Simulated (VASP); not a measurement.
Given:

```
TiB2
1.0
    1.51551    -2.62494     0.00000
    1.51551     2.62494     0.00000
    0.00000     0.00000     3.22816
Ti B
1 2
Direct
  0.00000   0.00000   0.00000
  0.33333   0.66667   0.50000
  0.66667   0.33333   0.50000
```

Calculation: PBE GGA, VASP's PBE PAW potentials (set 64) (plane waves; VASP). Run with 650 eV cut-off, 10×10×9 Γ-centred mesh, first-order Methfessel-Paxton smearing of 0.10 eV, potentials Ti_sv B.

Finite-difference elastic constants of metals are sensitive to mesh and smearing; shear constants can be off by tens of GPa.

Question: Give the elastic stiffness tensor with the ions relaxed (GPa, in the frame of the cell).

Answer: 
```csv
,xx,yy,zz,yz,xz,xy
xx,641,85.5,95.4,0.0,0.0,0.0
yy,85.5,641,95.4,0.0,0.0,0.0
zz,95.4,95.4,465,0.0,0.0,0.0
yz,0.0,0.0,0.0,259,0.0,0.0
xz,0.0,0.0,0.0,0.0,259,0.0
xy,0.0,0.0,0.0,0.0,0.0,278
```

Question: Estimate the Hill bulk modulus, Hill shear modulus, Young's modulus, Poisson's ratio.

Answer: 
```json
{
 "hill_bulk_modulus": "2530 kbar",
 "hill_shear_modulus": "255 GPa",
 "Young's modulus": "573 GPa",
 "Poisson's ratio": "0.122"
}
```

Measured: C11 660 GPa (computed value off by -3.0 %), C12 48.0 GPa (computed value off by +78.1 %), C13 93.0 GPa (computed value off by +2.6 %), C33 432 GPa (computed value off by +7.7 %), C44 260 GPa (computed value off by -0.3 %), as given by Zhong-Li Liu et al., Computational Materials Science (2023), arXiv:2002.00005. The calculation is for a static lattice, while the measured C11, C12, C13, C33, C44 hold thermal and zero-point effects, which are part of the difference.

The compound is TiB2 in the AlB2 type structure. It was relaxed first.
